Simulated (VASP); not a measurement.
# AlInSb2 (Pm) in VASP: notebook

The runs below take AlInSb2 through single point, with PBEsol.

Everything below comes from runs of VASP 6.6.1. Logs are shortened: lines on timing, memory, paths and dates and some standing lists are left out, and cuts for length are marked.

**1. The cell of the first run**

Symmetry: Pm, No. 6, monoclinic system. The conventional cell has a = 4.425 Å, b = 4.425 Å, c = 6.478 Å, α = 90.00°, β = 90.00°, γ = 90.00°. Al (site symmetry m) has 4 Sb at 2.68 to 2.71 Å within 3.5 Å. Within 3.7 Å of In (site symmetry m) lie 4 Sb at 2.78 to 2.84 Å. Sb (site symmetry m) has 2 Al at 2.71 Å and 2 In at 2.78 to 2.84 Å within 3.6 Å. Within 3.5 Å of Sb (site symmetry m) lie 2 Al at 2.68 Å and 2 In at 2.84 Å.

**2. Single point, PBEsol (atoms displaced along a vibrational mode, the cell strained)**

Input file INCAR:

```
SYSTEM = AlInSb2
ALGO     = Normal         ! electronic algorithm
EDIFF    = 1E-6           ! SCF threshold, eV
ENCUT    = 500            ! plane-wave cutoff, eV
GGA      = PS             ! functional
GGA_COMPAT= .False.      
ISIF     = 2              ! what is computed and relaxed
ISMEAR   = 0              ! smearing method
LASPH    = .True.         ! aspherical terms in the spheres
LCHARG   = .False.        ! write CHGCAR
LREAL    = .False.        ! projectors in reciprocal space
LWAVE    = .False.        ! write WAVECAR
NBANDS   = 21             ! bands
NELM     = 120            ! most SCF steps
PREC     = Accurate       ! precision mode
SIGMA    = 0.05           ! smearing width, eV
```

Input file KPOINTS:

```
k-points
0
Gamma
  8 8 6
  0 0 0
```

Input file POSCAR:

```
AlInSb2
1.0
    4.4253856096      0.0000000000      0.0000000000
    0.0000000000      4.4253856096      0.0000000000
    0.0000000000      0.0000000000      6.4782101900
Al In Sb
1 1 2
Direct
   -0.0582238177      0.0000000000      0.0000000000
    0.5403680241      0.5000000000      0.5000000000
    0.0321365804      0.5000000000      0.2334933427
    0.4426990995      0.0000000000      0.7665066573
```

Potentials or basis: VASP PAW PBE potentials, release 64 (Al, In_d, Sb).

Launch:

```
$ cat potpaw_PBE.64/Al/POTCAR potpaw_PBE.64/In_d/POTCAR potpaw_PBE.64/Sb/POTCAR > POTCAR
$ mpirun -np 1 vasp_std > vasp.out
```

OUTCAR:

```text
SYSTEM = AlInSb2
   EDIFF = 1E-6
   ENCUT = 500
   GGA = PS
   ISIF = 2
   ISMEAR = 0
   LASPH = .True.
   LREAL = .False.
   NELM = 120
   PREC = Accurate

 ion  position               nearest neighbor table
   1  0.942  0.000  0.000-   4 2.68   4 2.68   3 2.71   3 2.71
   2  0.540  0.500  0.500-   3 2.78   3 2.84   4 2.84   4 2.84
   3  0.032  0.500  0.233-   1 2.71   1 2.71   2 2.78   2 2.84
   4  0.443  0.000  0.767-   1 2.68   1 2.68   2 2.84   2 2.84

  LATTYP: Found a simple tetragonal cell.
 ALAT       =     4.4253856096
 C/A-ratio  =     1.4638747358

  Lattice vectors:

 A1 = (   4.4253856096,   0.0000000000,   0.0000000000)
 A2 = (   0.0000000000,   4.4253856096,   0.0000000000)
 A3 = (   0.0000000000,   0.0000000000,   6.4782101900)

Analysis of symmetry for initial positions (statically):
=====================================================================
 Subroutine PRICEL returns:
 Original cell was already a primitive cell.

 Routine SETGRP: Setting up the symmetry group for a
 simple tetragonal supercell.

 Subroutine GETGRP returns: Found  2 space group operations
 (whereof  2 operations were pure point group operations)
 out of a pool of 16 trial point group operations.

The static configuration has the point symmetry C_1h.

Analysis of symmetry for dynamics (positions and initial velocities):
=====================================================================
 Subroutine PRICEL returns:
 Original cell was already a primitive cell.

 Routine SETGRP: Setting up the symmetry group for a
 simple tetragonal supercell.

 Subroutine GETGRP returns: Found  2 space group operations
 (whereof  2 operations were pure point group operations)
 out of a pool of 16 trial point group operations.

The dynamic configuration has the point symmetry C_1h.

 Subroutine INISYM returns: Found  2 space group operations
 (whereof  2 operations are pure point group operations),
 and found     1 'primitive' translations

----------------------------------------------------------------------------------------

                                     Primitive cell

  volume of cell :     126.8695

  direct lattice vectors                    reciprocal lattice vectors
     4.425385610  0.000000000  0.000000000     0.225969009  0.000000000  0.000000000
[... 82 lines left out ...]
   ISTART =      0    job   : 0-new  1-cont  2-samecut
   ICHARG =      2    charge: 1-file 2-atom 10-const
   ISPIN  =      1    spin polarized calculation?
   LNONCOLLINEAR =      F non collinear calculations
   LSORBIT =      F    spin-orbit coupling
   LASPH  =      T    aspherical Exc in radial PAW
   ENCUT  =  500.0 eV  36.75 Ry    6.06 a.u.   8.07  8.07 11.81*2*pi/ulx,y,z
   NELM   =    120;   NELMIN=  2; NELMDL= -5     # of ELM steps
   EDIFF  = 0.1E-05   stopping-criterion for ELM
   LREAL  =      F    real-space projection
   EDIFFG = 0.1E-04   stopping-criterion for IOM
   NSW    =      0    number of steps for IOM
   IBRION =     -1    ionic relax: 0-MD 1-quasi-New 2-CG
   NFREE  =      0    steps in history (QN), initial steepest desc. (CG)
   ISIF   =      2    stress and relaxation
   ISYM   =      2    0-nonsym 1-usesym 2-fastsym
   POTIM  = 0.5000    time-step for ionic-motion
   TEBEG  =    0.0;   TEEND  =   0.0 temperature during run
   PSTRESS=    0.0 pullay stress
   NELECT =      26.0000    total number of electrons
   NUPDOWN=      -1.0000    fix difference up-down
   EMIN   =  10.00;   EMAX   =-10.00  energy-range for DOS
   EFERMI =   0.00;   METHOD = LEGACY
   ISMEAR =     0;   SIGMA  =   0.05  broadening in eV -4-tet -1-fermi 0-gaus
   EFERMI_NEDOS =   21; number of points for ismear=-14 and -15
   IALGO  =     38    algorithm
   IMIX   =      4    mixing-type and parameters
     AMIX     =   0.40;   BMIX     =  1.00
     AMIX_MAG =   1.60;   BMIX_MAG =  1.00
  volume/ion in A,a.u.               =      31.72       214.04
  Fermi-wavevector in a.u.,A,eV,Ry     =   0.965192  1.823948 12.675116  0.931595
  Thomas-Fermi vector in A             =   2.094887
   LORBIT       =      0    0 simple, 1 ext, 2 COOP (PROOUT), +10 PAW based schemes
   GGA     = PS    functional components
   LHFCALC =     F    Hartree Fock is set to
   AEXX    =    0.0000 exact exchange contribution
   IVDW    =     0    specifies the selected vdW correction
   LEPSILON=     F    determine dielectric tensor
   LRPA    =     F    only Hartree local field effects (RPA)
 non-spin polarized calculation
 Gauss-broadening in eV      SIGMA  =   0.05
  energy-cutoff  :      500.00
  volume of cell :      126.87
 maximum number of plane-waves:      3256
   NGX = 17   NGY = 17   NGZ = 23

 number of electron      25.9999999 magnetization

 Free energy of the ion-electron system (eV)
  ---------------------------------------------------
  ext. energy  EPLUGINS =         0.00000000
  ---------------------------------------------------
  free energy    TOTEN  =       -16.45598638 eV

  energy without entropy =      -16.45598637  energy(sigma->0) =      -16.45598638

 E-fermi :   5.1079     XC(G=0):  -8.8316

 val. band max:        4.9523871374   @ k =   0.0000   0.0000   0.0000
 cond. band min:       5.2633372616   @ k =   0.0000   0.0000   0.0000
 fundamental gap:      0.3109501242
 Fermi energy:         5.1078882123

 k-point     1 :       0.0000    0.0000    0.0000
  band No.  band energies     occupation
      1      -9.6688      2.00000
      2      -9.6120      2.00000
      3      -9.5974      2.00000
      4      -9.5542      2.00000
      5      -9.5493      2.00000
      6      -5.8990      2.00000
[... 565 lines left out ...]
     20      12.4034      0.00000
     21      12.5473      0.00000

 [... further k-points ...]
[... 5 lines left out ...]
  --------------------------------------------------------------------------------------
  -------------------------------------------------------------------------------------
  Total        0.3116479     -0.2736930     -0.8799978      0.0000000      0.0000000     -0.2226506
  in kB        3.9356592     -3.4563447    -11.1130915      0.0000000      0.0000000     -2.8117532
  external PRESSURE =      -3.5445923 kB  Pullay stress =       0.0000000 kB

 VOLUME and BASIS-vectors are now :
 -----------------------------------------------------------------------------
  energy-cutoff  :      500.00
  volume of cell :      126.87
      direct lattice vectors                 reciprocal lattice vectors
     4.425385610  0.000000000  0.000000000     0.225969009  0.000000000  0.000000000
     0.000000000  4.425385610  0.000000000     0.000000000  0.225969009  0.000000000
     0.000000000  0.000000000  6.478210190     0.000000000  0.000000000  0.154363624

 POSITION                                       TOTAL-FORCE (eV/Angst)
 -----------------------------------------------------------------------------------
      4.16772      0.00000      0.00000         0.089138      0.000000      0.173311
      2.39134      2.21269      3.23911        -0.213363      0.000000      0.236067
      0.14222      2.21269      1.51262        -0.173724      0.000000     -0.170863
      1.95911      0.00000      4.96559         0.297949      0.000000     -0.238515
 -----------------------------------------------------------------------------------
    total drift:                                0.000145     -0.000000     -0.000066

  FREE ENERGIE OF THE ION-ELECTRON SYSTEM (eV)
  ---------------------------------------------------
  free  energy   TOTEN  =       -16.4559863800 eV

  energy  without entropy=      -16.4559863706  energy(sigma->0) =      -16.45598638
```

OSZICAR:

```text
N       E                     dE             d eps       ncg     rms          rms(c)
DAV:   1     0.160633212095E+03    0.16063E+03   -0.10006E+04  5460   0.106E+03
DAV:   2    -0.284304747546E+01   -0.16348E+03   -0.15770E+03  5831   0.262E+02
DAV:   3    -0.162941177119E+02   -0.13451E+02   -0.13268E+02  6981   0.815E+01
DAV:   4    -0.167095925425E+02   -0.41547E+00   -0.41509E+00  6381   0.161E+01
DAV:   5    -0.167307196930E+02   -0.21127E-01   -0.21126E-01  8291   0.355E+00    0.516E+00
DAV:   6    -0.165098236769E+02    0.22090E+00   -0.30515E-01  7533   0.683E+00    0.302E+00
DAV:   7    -0.164573053751E+02    0.52518E-01   -0.18467E-01  7288   0.307E+00    0.748E-01
DAV:   8    -0.164553819210E+02    0.19235E-02   -0.16688E-02  7297   0.134E+00    0.502E-01
DAV:   9    -0.164559066358E+02   -0.52471E-03   -0.20270E-03  6326   0.279E-01    0.667E-02
DAV:  10    -0.164559551914E+02   -0.48556E-04   -0.12674E-04  7220   0.101E-01    0.600E-02
DAV:  11    -0.164559771434E+02   -0.21952E-04   -0.21006E-05  6211   0.281E-02    0.182E-02
DAV:  12    -0.164559860615E+02   -0.89181E-05   -0.89275E-06  6098   0.141E-02    0.822E-03
DAV:  13    -0.164559863800E+02   -0.31841E-06   -0.10514E-06  5516   0.582E-03
   1 F= -.16455986E+02 E0= -.16455986E+02  d E =-.932420E-08
```

stdout:

```text
POSCAR found type information on POSCAR AlInSb
 POSCAR found :  3 types and       4 ions
 scaLAPACK will be used
 -----------------------------------------------------------------------------
|                                                                             |
|                                                                             |
|     You enforced a specific xc type in the INCAR file but a different       |
|     I HOPE YOU KNOW WHAT YOU ARE DOING!                                     |
|                                                                             |
 -----------------------------------------------------------------------------

 LDA part: xc-table for (Slater+PW92), standard interpolation
 POSCAR, INCAR and KPOINTS ok, starting setup
 FFT: planning ... GRIDC
 FFT: planning ... GRID_SOFT
 FFT: planning ... GRID
 WAVECAR not read
 entering main loop
```

Run time: 3.6 min. Hardware: 1 thread of Oxide Virtual Turin-like, shared host; peak memory 0.43 GiB.

Results:

| Item | Value |
| --- | --- |
| Free energy | -16.4560 eV |
| Pressure | -0.4 GPa |
| Largest force | 0.382 eV/Å |
| Band gap on the k mesh | 0.31 eV |

Forces on the atoms (eV/Å):
```
Al   0.089  0.000  0.173
In  -0.213  0.000  0.236
Sb  -0.174  0.000 -0.171
Sb   0.298  0.000 -0.239
```

Caveat: the cell differs from its parent crystal (atoms displaced along a vibrational mode, the cell strained); semilocal functionals underestimate gaps, and a narrow one can read as zero; the PAW data sets were made with another functional, which shifts forces and pressure a little; spin-orbit coupling is left out, which moves the levels of the heavy elements. A k mesh can miss the band edges.

(Part 1 of 2 ends here.)
